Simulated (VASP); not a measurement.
Write the native input for VASP 6.6.1 that does the following.

* Task: relaxation of cell and atoms
* Functional: PBEsol
* Potentials or basis: VASP PAW PBE potentials, release 64 (Zr_sv, Au)
* Cutoff: 600 eV
* k mesh: 9 × 9 × 7
* Occupations: methfessel-paxton, width 0.1 eV
* Spin: no spin polarisation
* Target pressure: 10 GPa
* Dipole correction: no
* Further INCAR settings: ALGO = Normal; EDIFF = 1e-07; IBRION = 2; EDIFFG = -0.01; NSW = 50; ISIF = 3

The structure of ZrAu lies in POSCAR:

```
ZrAu
1.0
    3.1656557200      0.0000000000      0.0000000000
    0.0000000000      3.1656557200      0.0000000000
    0.0000000000      0.0000000000      3.9175442800
Zr Au
1 1
Direct
    0.0000000000      0.0000000000      0.0000000000
    0.5000000000      0.5000000000      0.5000000000
```

These files were run (other wordings do the same):

INCAR

```
ALGO = Normal ; EDIFF = 1E-7
EDIFFG = -0.01 ; ENCUT = 600
GGA = PS ; IBRION = 2
ISIF = 3 ; ISMEAR = 1
LASPH = T ; LCHARG = F
LREAL = F ; LWAVE = F
NELM = 100 ; NSW = 50
PREC = Accurate ; PSTRESS = 100.0
SIGMA = 0.1
```

KPOINTS

```
k-points
0
Gamma
  9 9 7
```

Potentials or basis: VASP PAW PBE potentials, release 64 (Zr_sv, Au).

Run with:

```sh
$ cat potpaw_PBE.64/Zr_sv/POTCAR potpaw_PBE.64/Au/POTCAR > POTCAR
$ mpirun -np 1 vasp_std > vasp.out
```

It gave:

- Relaxed volume: 17.85 Å³/atom
- Relaxed cell: a = 2.993 Å, b = 2.993 Å, c = 3.985 Å, α = 90.00°, β = 90.00°, γ = 90.00°
- Space group after relaxing (to 0.1 Å): P4/mmm (No. 123)
- Energy change on relaxing (the run minimises the enthalpy): +10.8 meV/atom
- Ionic steps: 12
- Pressure after relaxing: 10.0 GPa
- Band gap on the k mesh: zero (an odd number of electrons rules out a gap without spin polarisation)

Caveat: the cell is relaxed towards a set pressure, so the run minimises the enthalpy, not the energy; the PAW data sets were made with another functional, which shifts forces and pressure a little; spin-orbit coupling is left out, which moves the levels of the heavy elements.

Run time: 3 min on 1 thread of Intel(R) Xeon(R) Platinum 8488C (Sapphire Rapids), with other jobs on the host, peak memory 0.21 GiB.
